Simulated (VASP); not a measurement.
Wanted: the native input for a VASP 6.6.1 run.

```
Task                   : single point
Functional             : r2SCAN
Potentials or basis    : VASP PAW PBE potentials, release 64 (Li_sv, In_d, Pt)
Cutoff                 : 520 eV
k mesh                 : 8 × 8 × 10
Occupations            : fermi-dirac, width 0.1 eV
Spin                   : no spin polarisation
Dipole correction      : no
Further INCAR settings : ALGO = Normal; EDIFF = 1e-07; NBANDS = 20
```

Crystal: LiInPt.

```
Li In Pt
1.0
     4.51263    0.00000    0.00000
    -2.25632    3.90805    0.00000
     0.00000    0.00000    2.96849
Li In Pt
1 1 1
Direct
  0.00000 0.00000 0.00000
  0.33333 0.66667 0.50000
  0.66667 0.33333 0.00000
```

These files were run (other wordings do the same):

POSCAR

```
LiInPt
1.0
    4.5126321189      0.0000000000      0.0000000000
   -2.2563155512      3.9080541559      0.0000000000
    0.0000000000      0.0000000000      2.9684892325
Li In Pt
1 1 1
Direct
    0.0000000000      0.0000000000      0.0000000000
    0.3333333333      0.6666666667      0.5000000000
    0.6666666667      0.3333333333      0.0000000000
```

INCAR.step1

```
SYSTEM = LiInPt
ALGO = Normal
EDIFF = 1E-4
ENCUT = 520
GGA = PE
ISMEAR = -1
LASPH = .TRUE.
LCHARG = .FALSE.
LREAL = .FALSE.
LWAVE = .TRUE.
NBANDS = 20
NELM = 100
PREC = Accurate
SIGMA = 0.1
```

INCAR.step2

```
SYSTEM = LiInPt
ALGO = Normal
EDIFF = 1E-7
ENCUT = 520
ISIF = 2
ISMEAR = -1
ISTART = 1
LASPH = .TRUE.
LCHARG = .FALSE.
LMIXTAU = .TRUE.
LREAL = .FALSE.
LWAVE = .FALSE.
METAGGA = R2SCAN
NBANDS = 20
NELM = 100
PREC = Accurate
SIGMA = 0.1
```

KPOINTS

```
k-points
0
G
  8 8 10
  0 0 0
```

Potentials or basis: VASP PAW PBE potentials, release 64 (Li_sv, In_d, Pt).

Launch:

```bash
$ cat potpaw_PBE.64/Li_sv/POTCAR potpaw_PBE.64/In_d/POTCAR potpaw_PBE.64/Pt/POTCAR > POTCAR
$ cp INCAR.step1 INCAR
$ mpirun -np 1 vasp_std > vasp.out
$ cp INCAR.step2 INCAR
$ mpirun -np 1 vasp_std > vasp.out
```

It gave:

```yaml
Band_gap_on_the_k_mesh: zero (band 13 reaches 10.26 eV, above the bottom of band 14 at 5.56 eV)
```

Caveat: spin-orbit coupling is left out, which moves the levels of the heavy elements.

Wall time 2.6 min on 1 thread of Intel(R) Xeon(R) Platinum 8559C (Emerald Rapids), with other jobs on the host, peak memory 0.23 GiB.
